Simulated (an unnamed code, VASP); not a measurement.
# P: VASP beside the unnamed code, part 2 of 2

Aim: how closely do two programs agree when they are given the same cell, functional and k mesh? The cell is taken from a series of runs on this material, whose earlier steps may have relaxed, scaled, displaced or heated it; both programs get it as it stands.

VASP 6.6.1 and the unnamed code.

So far: The structure; the unnamed code: zone-centre phonons, PBE with D3(BJ).

## Step 3: VASP: zone-centre phonons, PBE with D3(BJ)

Level of this step: PBE with D3(BJ); plane waves and PAW (P) (VASP).

The same cell, functional, mesh and smearing now go to VASP, with its own data sets.

Lines of VASP's logs that name or quote its potential files are left out.

The input, INCAR:

```
SYSTEM = P
PREC = Accurate
ENCUT = 500
EDIFF = 1E-08
NELM = 120
ISMEAR = 1
SIGMA = 0.2
LREAL = .FALSE.
ALGO = Normal
GGA = PE
IVDW = 12
NBANDS = 16
LORBIT = 11
LWAVE = .FALSE.
LCHARG = .FALSE.
ISIF = 2
IBRION = 6
NFREE = 2
POTIM = 0.015
NSW = 1
LASPH = .TRUE.
GGA_COMPAT = .FALSE.
KPAR = 2
```

The input, POSCAR:

```
P
1.0
    1.6628424618     -5.0595551254      0.0000000000
    1.6628424618      5.0595551254      0.0000000000
    0.0000000000      0.0000000000      4.1104927964
P
4
Direct
    0.8926182127      0.1073817873      0.0697836738
    0.6073817873      0.3926182127      0.5697836738
    0.1073817873      0.8926182127      0.9302163262
    0.3926182127      0.6073817873      0.4302163262
```

The input, KPOINTS:

```
Automatic mesh
0
Gamma
16 16 12
0 0 0
```

PAW data sets: P (PBE family, release 64).

Launch:

```
mpirun -np 2 vasp_std
```

Numbers of over 12 decimals in the logs are rounded to 6 here.

The program printed:

```text
[banner, memory and clock lines left out]
running    2 mpi-ranks, on    1 nodes
 distrk:  each k-point on    1 cores,    2 groups
 distr:  one band on    1 cores,    1 groups

 POSCAR found type information on POSCAR P
 POSCAR found :  1 types and       4 ions
 LDA part: xc-table for (Slater+PW92), standard interpolation
 POSCAR, INCAR and KPOINTS ok, starting setup
 FFT: planning ... GRIDC
 FFT: planning ... GRID_SOFT
 FFT: planning ... GRID
 WAVECAR not read
 entering main loop
       N       E                     dE             d eps       ncg     rms          rms(c)
DAV:   1     0.555202540960E+02    0.55520E+02   -0.83461E+03 16352   0.104E+03
DAV:   2    -0.183498011303E+02   -0.73870E+02   -0.71340E+02 22136   0.159E+02
DAV:   3    -0.214440438485E+02   -0.30942E+01   -0.30770E+01 22440   0.344E+01
DAV:   4    -0.214731721603E+02   -0.29128E-01   -0.29121E-01 20224   0.403E+00
DAV:   5    -0.214736507008E+02   -0.47854E-03   -0.47851E-03 22552   0.475E-01    0.104E+01
DAV:   6    -0.213786615054E+02    0.94989E-01   -0.56425E-02 19672   0.139E+00    0.614E+00
DAV:   7    -0.213395800392E+02    0.39081E-01   -0.93985E-02 21392   0.183E+00    0.299E-01
DAV:   8    -0.213393232472E+02    0.25679E-03   -0.10080E-02 19176   0.644E-01    0.154E-01
DAV:   9    -0.213393692467E+02   -0.46000E-04   -0.52694E-04 22584   0.146E-01    0.737E-02
DAV:  10    -0.213393780423E+02   -0.87956E-05   -0.60704E-05 20584   0.455E-02    0.303E-02
DAV:  11    -0.213393857408E+02   -0.76985E-05   -0.11463E-05 20384   0.255E-02    0.831E-03
DAV:  12    -0.213393862137E+02   -0.47293E-06   -0.58126E-07 20752   0.527E-03    0.316E-03
DAV:  13    -0.213393861791E+02    0.34661E-07   -0.11205E-07 20256   0.231E-03    0.104E-03
DAV:  14    -0.213393861882E+02   -0.91115E-08   -0.12445E-08 13256   0.708E-04
   1 F= -.22964360E+02 E0= -.22964793E+02  d E =0.129664E-02
[...]
2 F= -.22963147E+02 E0= -.22963580E+02  d E =0.130064E-02
[...]
3 F= -.22963147E+02 E0= -.22963580E+02  d E =0.130064E-02
[...]
4 F= -.22962711E+02 E0= -.22963148E+02  d E =0.130952E-02
[...]
5 F= -.22964031E+02 E0= -.22964463E+02  d E =0.129407E-02
[...]
6 F= -.22963617E+02 E0= -.22964041E+02  d E =0.127172E-02
 Finite differences progress:
  Degree of freedom:   3/  3
  Displacement:        1/  2
  Total:               5/  6
 bond charge predicted
       N       E                     dE             d eps       ncg     rms          rms(c)
DAV:   1    -0.213357741174E+02    0.28624E-02   -0.35222E-01 27088   0.325E+00    0.350E-01
DAV:   2    -0.213373215832E+02   -0.15475E-02   -0.17685E-02 37824   0.842E-01    0.921E-02
DAV:   3    -0.213372772049E+02    0.44378E-04   -0.28341E-04 31624   0.116E-01    0.547E-02
DAV:   4    -0.213372714565E+02    0.57483E-05   -0.61998E-05 36424   0.472E-02    0.284E-02
DAV:   5    -0.213372718937E+02   -0.43716E-06   -0.61044E-06 33336   0.157E-02    0.140E-02
DAV:   6    -0.213372717758E+02    0.11786E-06   -0.95423E-07 34840   0.581E-03    0.359E-03
DAV:   7    -0.213372718427E+02   -0.66846E-07   -0.19636E-07 35464   0.248E-03    0.744E-04
DAV:   8    -0.213372718615E+02   -0.18824E-07   -0.86947E-09 18104   0.612E-04    0.323E-04
DAV:   9    -0.213372718710E+02   -0.95242E-08   -0.20243E-09 15968   0.299E-04
   7 F= -.22962233E+02 E0= -.22962677E+02  d E =0.133236E-02
 Finite differences progress:
  Degree of freedom:   3/  3
  Displacement:        2/  2
  Total:               6/  6
```

OUTCAR, selected parts (step 3):

```text
ion  position               nearest neighbor table
   1  0.893  0.107  0.070-   4 2.23   4 2.23   3 2.25
   2  0.607  0.393  0.570-   3 2.23   3 2.23   4 2.25
   3  0.107  0.893  0.930-   2 2.23   2 2.23   1 2.25
   4  0.393  0.607  0.430-   1 2.23   1 2.23   2 2.25

  LATTYP: Found a base centered orthorhombic cell.
 ALAT       =     3.3256849236
 B/A-ratio  =     3.0427146538
 C/A-ratio  =     1.2359838322

 Subroutine GETGRP returns: Found  8 space group operations
 (whereof  4 operations were pure point group operations)

The static configuration has the point symmetry C_2h.
 The point group associated with its full space group is D_2h.

 Found    511 irreducible k-points:

   k-points           NKPTS =    511   k-points in BZ     NKDIM =    511   number of bands    NBANDS=     16

   dimension x,y,z NGX =    40 NGY =   40 NGZ =   30
   dimension x,y,z NGXF=    80 NGYF=   80 NGZF=   60

   ENCUT  =  500.0 eV  36.75 Ry    6.06 a.u.   9.71  9.71  7.49*2*pi/ulx,y,z

   NELECT =      20.0000    total number of electrons

 k-points in reciprocal lattice and weights: Automatic mesh
   0.00000000  0.00000000  0.00000000       0.000
   0.06250000  0.00000000  0.00000000       0.001
   0.12500000  0.00000000  0.00000000       0.001
   0.18750000  0.00000000  0.00000000       0.001
   0.25000000  0.00000000  0.00000000       0.001
   0.31250000  0.00000000  0.00000000       0.001
   0.37500000  0.00000000  0.00000000       0.001
   0.43750000  0.00000000  0.00000000       0.001
   0.50000000  0.00000000  0.00000000       0.001
[...]
15      12.8141      0.00000
    ...

 k-point     3 :       0.1250    0.0000    0.0000
  band No.  band energies     occupation
    ...
      6       2.6289      2.00000
      7       2.8631      2.00000
      8       4.8448      2.00000
      9       4.8847      2.00000
     10       6.4835      2.00000
     11       9.0043     -0.00000
     12      10.1067     -0.00000
     13      10.2820     -0.00000
     14      10.7773     -0.00000
     15      12.0653      0.00000
    ...

 k-point     4 :       0.1875    0.0000    0.0000
  band No.  band energies     occupation
    ...
      6       2.4438      2.00000
      7       2.8566      2.00000
      8       4.8774      2.00000
      9       4.9334      2.00000
     10       6.5724      2.00000
     11       9.1319     -0.00000
     12       9.6349     -0.00000
     13      10.7845     -0.00000
     14      11.2377     -0.00000
     15      11.3961     -0.00000
    ...

 k-point     5 :       0.2500    0.0000    0.0000
  band No.  band energies     occupation
    ...
      6       2.2354      2.00000
      7       3.1594      2.00000
      8       4.8988      2.00000
      9       5.0318      2.00000
     10       6.4915      2.00000
     11       8.6420     -0.00000
     12       9.6896     -0.00000
     13      10.0124     -0.00000
     14      10.6721     -0.00000
     15      11.1844     -0.00000
    ...

 Edisp (eV)   -1.62496

  Total       0.02564     0.10573    -0.09967     0.00000     0.07919     0.00000
  in kB       0.59388     2.44920    -2.30891     0.00000     1.83446     0.00000
  external pressure =        0.24 kB  Pullay stress =        0.00 kB

  energy-cutoff  :      500.00
  volume of cell :       69.17
      direct lattice vectors                 reciprocal lattice vectors
     1.662842462 -5.059555125  0.000000000     0.300689940 -0.098822918  0.000000000
     1.662842462  5.059555125  0.000000000     0.300689940  0.098822918  0.000000000
     0.000000000  0.000000000  4.110492796     0.000000000  0.000000000  0.243279833

 POSITION                                       TOTAL-FORCE (eV/Angst)
 -----------------------------------------------------------------------------------
      1.66284     -3.97295      0.27185         0.000000     -0.039336      0.235332
      1.66284     -1.08661      2.34209         0.000000      0.032697      0.016744
      1.66284      3.97295      3.82365         0.000000      0.039581     -0.057134
      1.66284      1.08661      1.76840         0.000000     -0.032941     -0.194941
 -----------------------------------------------------------------------------------
    total drift:                               -0.000000     -0.000002      0.000016

  FREE ENERGIE OF THE ION-ELECTRON SYSTEM (eV)
  ---------------------------------------------------
  free  energy   TOTEN  =       -22.9622328220 eV

  energy  without entropy=      -22.9635651857  energy(sigma->0) =      -22.96267694

 Eigenvectors and eigenvalues of the dynamical matrix
 ----------------------------------------------------

   1 f  =   13.788574 THz    86.636165 2PiTHz  459.937318 cm-1    57.024934 meV
             X         Y         Z           dx          dy          dz
      1.662842 -3.972947  0.286845     0.000000    0.000019   -0.500000
      1.662842 -1.086608  2.342092    -0.000000    0.000019    0.500000
      1.662842  3.972947  3.823648     0.000000    0.000019   -0.500000
      1.662842  1.086608  1.768401    -0.000000    0.000019    0.500000

   2 f  =   13.306813 THz    83.609169 2PiTHz  443.867490 cm-1    55.032530 meV
             X         Y         Z           dx          dy          dz
      1.662842 -3.972947  0.286845    -0.000000    0.178311    0.467124
      1.662842 -1.086608  2.342092    -0.000000   -0.178311    0.467124
      1.662842  3.972947  3.823648     0.000000   -0.178311   -0.467124
      1.662842  1.086608  1.768401     0.000000    0.178311   -0.467124

   3 f  =   12.550226 THz    78.855393 2PiTHz  418.630465 cm-1    51.903539 meV
             X         Y         Z           dx          dy          dz
      1.662842 -3.972947  0.286845     0.500000    0.000000    0.000000
      1.662842 -1.086608  2.342092     0.500000    0.000000    0.000000
      1.662842  3.972947  3.823648    -0.500000   -0.000000    0.000000
      1.662842  1.086608  1.768401    -0.500000   -0.000000   -0.000000

   4 f  =   12.392021 THz    77.861362 2PiTHz  413.353316 cm-1    51.249256 meV
             X         Y         Z           dx          dy          dz
      1.662842 -3.972947  0.286845     0.500000   -0.000000    0.000000
      1.662842 -1.086608  2.342092    -0.500000   -0.000000    0.000000
      1.662842  3.972947  3.823648     0.500000    0.000000   -0.000000
      1.662842  1.086608  1.768401    -0.500000    0.000000   -0.000000

   5 f  =   11.964783 THz    75.176948 2PiTHz  399.102199 cm-1    49.482344 meV
             X         Y         Z           dx          dy          dz
      1.662842 -3.972947  0.286845     0.000000   -0.498780    0.034910
      1.662842 -1.086608  2.342092     0.000000   -0.498780   -0.034910
      1.662842  3.972947  3.823648    -0.000000    0.498780   -0.034910
      1.662842  1.086608  1.768401    -0.000000    0.498780    0.034910

   6 f  =   11.012531 THz    69.193773 2PiTHz  367.338494 cm-1    45.544148 meV
             X         Y         Z           dx          dy          dz
      1.662842 -3.972947  0.286845    -0.000000   -0.467124    0.178311
      1.662842 -1.086608  2.342092     0.000000    0.467124    0.178311
      1.662842  3.972947  3.823648    -0.000000    0.467124   -0.178311
      1.662842  1.086608  1.768401     0.000000   -0.467124   -0.178311

   7 f  =    6.487359 THz    40.761280 2PiTHz  216.395010 cm-1    26.829550 meV
             X         Y         Z           dx          dy          dz
      1.662842 -3.972947  0.286845    -0.000000   -0.034910   -0.498780
      1.662842 -1.086608  2.342092     0.000000   -0.034910    0.498780
      1.662842  3.972947  3.823648     0.000000    0.034910    0.498780
      1.662842  1.086608  1.768401    -0.000000    0.034910   -0.498780

   8 f  =    5.431583 THz    34.127642 2PiTHz  181.178103 cm-1    22.463212 meV
             X         Y         Z           dx          dy          dz
      1.662842 -3.972947  0.286845     0.500000   -0.000000   -0.000000
      1.662842 -1.086608  2.342092    -0.500000   -0.000000    0.000000
      1.662842  3.972947  3.823648    -0.500000   -0.000000    0.000000
      1.662842  1.086608  1.768401     0.500000   -0.000000   -0.000000

   9 f  =    2.560949 THz    16.090916 2PiTHz   85.424056 cm-1    10.591228 meV
             X         Y         Z           dx          dy          dz
      1.662842 -3.972947  0.286845    -0.000000   -0.500000    0.000154
      1.662842 -1.086608  2.342092    -0.000000    0.500000    0.000154
      1.662842  3.972947  3.823648    -0.000000   -0.500000    0.000154
      1.662842  1.086608  1.768401    -0.000000    0.500000    0.000154

  10 f  =    0.000000 THz     0.000001 2PiTHz    0.000004 cm-1     0.000000 meV
             X         Y         Z           dx          dy          dz
      1.662842 -3.972947  0.286845     0.500000   -0.000000   -0.000000
      1.662842 -1.086608  2.342092     0.500000   -0.000000   -0.000000
      1.662842  3.972947  3.823648     0.500000   -0.000000   -0.000000
      1.662842  1.086608  1.768401     0.500000   -0.000000   -0.000000

  11 f/i=    0.000524 THz     0.003294 2PiTHz    0.017487 cm-1     0.002168 meV
             X         Y         Z           dx          dy          dz
      1.662842 -3.972947  0.286845     0.000000    0.500000    0.000019
      1.662842 -1.086608  2.342092     0.000000    0.500000   -0.000019
      1.662842  3.972947  3.823648     0.000000    0.500000    0.000019
      1.662842  1.086608  1.768401     0.000000    0.500000   -0.000019

  12 f/i=    0.000791 THz     0.004967 2PiTHz    0.026371 cm-1     0.003270 meV
             X         Y         Z           dx          dy          dz
      1.662842 -3.972947  0.286845    -0.000000   -0.000154   -0.500000
      1.662842 -1.086608  2.342092    -0.000000    0.000154   -0.500000
      1.662842  3.972947  3.823648    -0.000000   -0.000154   -0.500000
      1.662842  1.086608  1.768401    -0.000000    0.000154   -0.500000

 ELASTIC MODULI CONTR FROM IONIC RELAXATION (kBar)
 Direction    XX          YY          ZZ          XY          YZ          ZX
 --------------------------------------------------------------------------------
 XX        -120.1804   -191.3544   -317.3131     -0.0000      0.0000      0.0000
 YY        -191.3544  -1238.8041   -232.9501      0.0000     -0.0000      0.0000
 ZZ        -317.3131   -232.9501   -917.1711     -0.0000      0.0000      0.0000
 XY          -0.0000      0.0000     -0.0000   -418.9805     -0.0000     -0.0000
 YZ          -0.0000     -0.0000      0.0000     -0.0000   -480.0995      0.0000
 ZX           0.0000      0.0000      0.0000      0.0000      0.0000   -541.4894
 --------------------------------------------------------------------------------

 total charge
# of ion       s       p       d       tot
------------------------------------------
    1        1.087   1.371   0.000   2.458
    2        1.087   1.371   0.000   2.458
    3        1.087   1.371   0.000   2.458
    4        1.087   1.371   0.000   2.458
--------------------------------------------------
tot          4.348   5.486   0.000   9.833

[... 1 further part left out ...]
```

CONTCAR:

```
P
   1.00000000000000
     1.6628424617999999   -5.0595551254000002    0.0000000000000000
     1.6628424617999999    5.0595551254000002    0.0000000000000000
     0.0000000000000000    0.0000000000000000    4.1104927964000000
  P
     4
Direct
     0.8926182127000004    0.1073817872999996    0.0661344763088567
     0.6073817872999996    0.3926182127000004    0.5697836738000035
     0.1073817872999996    0.8926182127000004    0.9302163261999965
     0.3926182127000004    0.6073817872999996    0.4302163261999965
```

Levels, forces or a CONTCAR printed for this step are those of its last displaced cell, not of the structure at rest.

## Step 4: Comparison

Known differences besides the potentials themselves: the cutoff is 420 eV in the unnamed code and 500 eV in VASP; the unnamed code takes the dispersion share of the force constants at frozen C6 weights, VASP differentiates the full forces; VASP uses finite displacements, the unnamed code perturbation theory. Total energies have different zeros and are not compared.

The two programs side by side:

| quantity | unnamed code | VASP | difference |
| --- | --- | --- | --- |
| optical mode 1 (cm⁻¹) | 83.0 | 85.4 | -2.80 % |
| optical mode 2 (cm⁻¹) | 179.7 | 181.2 | -0.82 % |
| optical mode 3 (cm⁻¹) | 215.8 | 216.4 | -0.28 % |
| optical mode 4 (cm⁻¹) | 368.6 | 367.3 | +0.34 % |
| optical mode 5 (cm⁻¹) | 399.1 | 399.1 | +0.00 % |
| optical mode 6 (cm⁻¹) | 415.3 | 413.4 | +0.47 % |
| optical mode 7 (cm⁻¹) | 420.2 | 418.6 | +0.38 % |
| optical mode 8 (cm⁻¹) | 445.8 | 443.9 | +0.43 % |
| optical mode 9 (cm⁻¹) | 461.1 | 459.9 | +0.26 % |

Modes are paired by rising frequency, not by their patterns, so a pair may set unlike modes beside each other; they are those without the splitting of longitudinal modes.

## Step 5: Results

| Property | Result |
| --- | --- |
| r.m.s. difference of the optical zone-centre modes, each program's sorted by frequency (zone-centre phonons, PBE with D3(BJ)) | 1.5 cm⁻¹ |
| difference in optical mode 1 (zone-centre phonons, PBE with D3(BJ)) | -2.8 % |

The r.m.s. difference of the optical zone-centre modes, each program's sorted by frequency is 1.5 cm⁻¹ (zone-centre phonons, PBE with D3(BJ)). Among the rows given in per cent, the largest difference of the zone-centre phonons, PBE with D3(BJ) pair is in optical mode 1, -2.8 %. How closely two codes agree says nothing of how well the functional describes the real material.

[Lines on the potential files, build, host, timing and source positions are cut from VASP's logs without a mark.]

[Logs are printed without paths, hosts, clocks, repeated set-up lines and the standing remarks that a program may print on its own settings, such as how far it seeks lower states.]

[Hosts, paths, dates, database ids (printed as entryN), source tags and the programs' standing remarks are cut or masked in the printed files.]

[VASP runs that did not converge can be left out without a line of their own.]
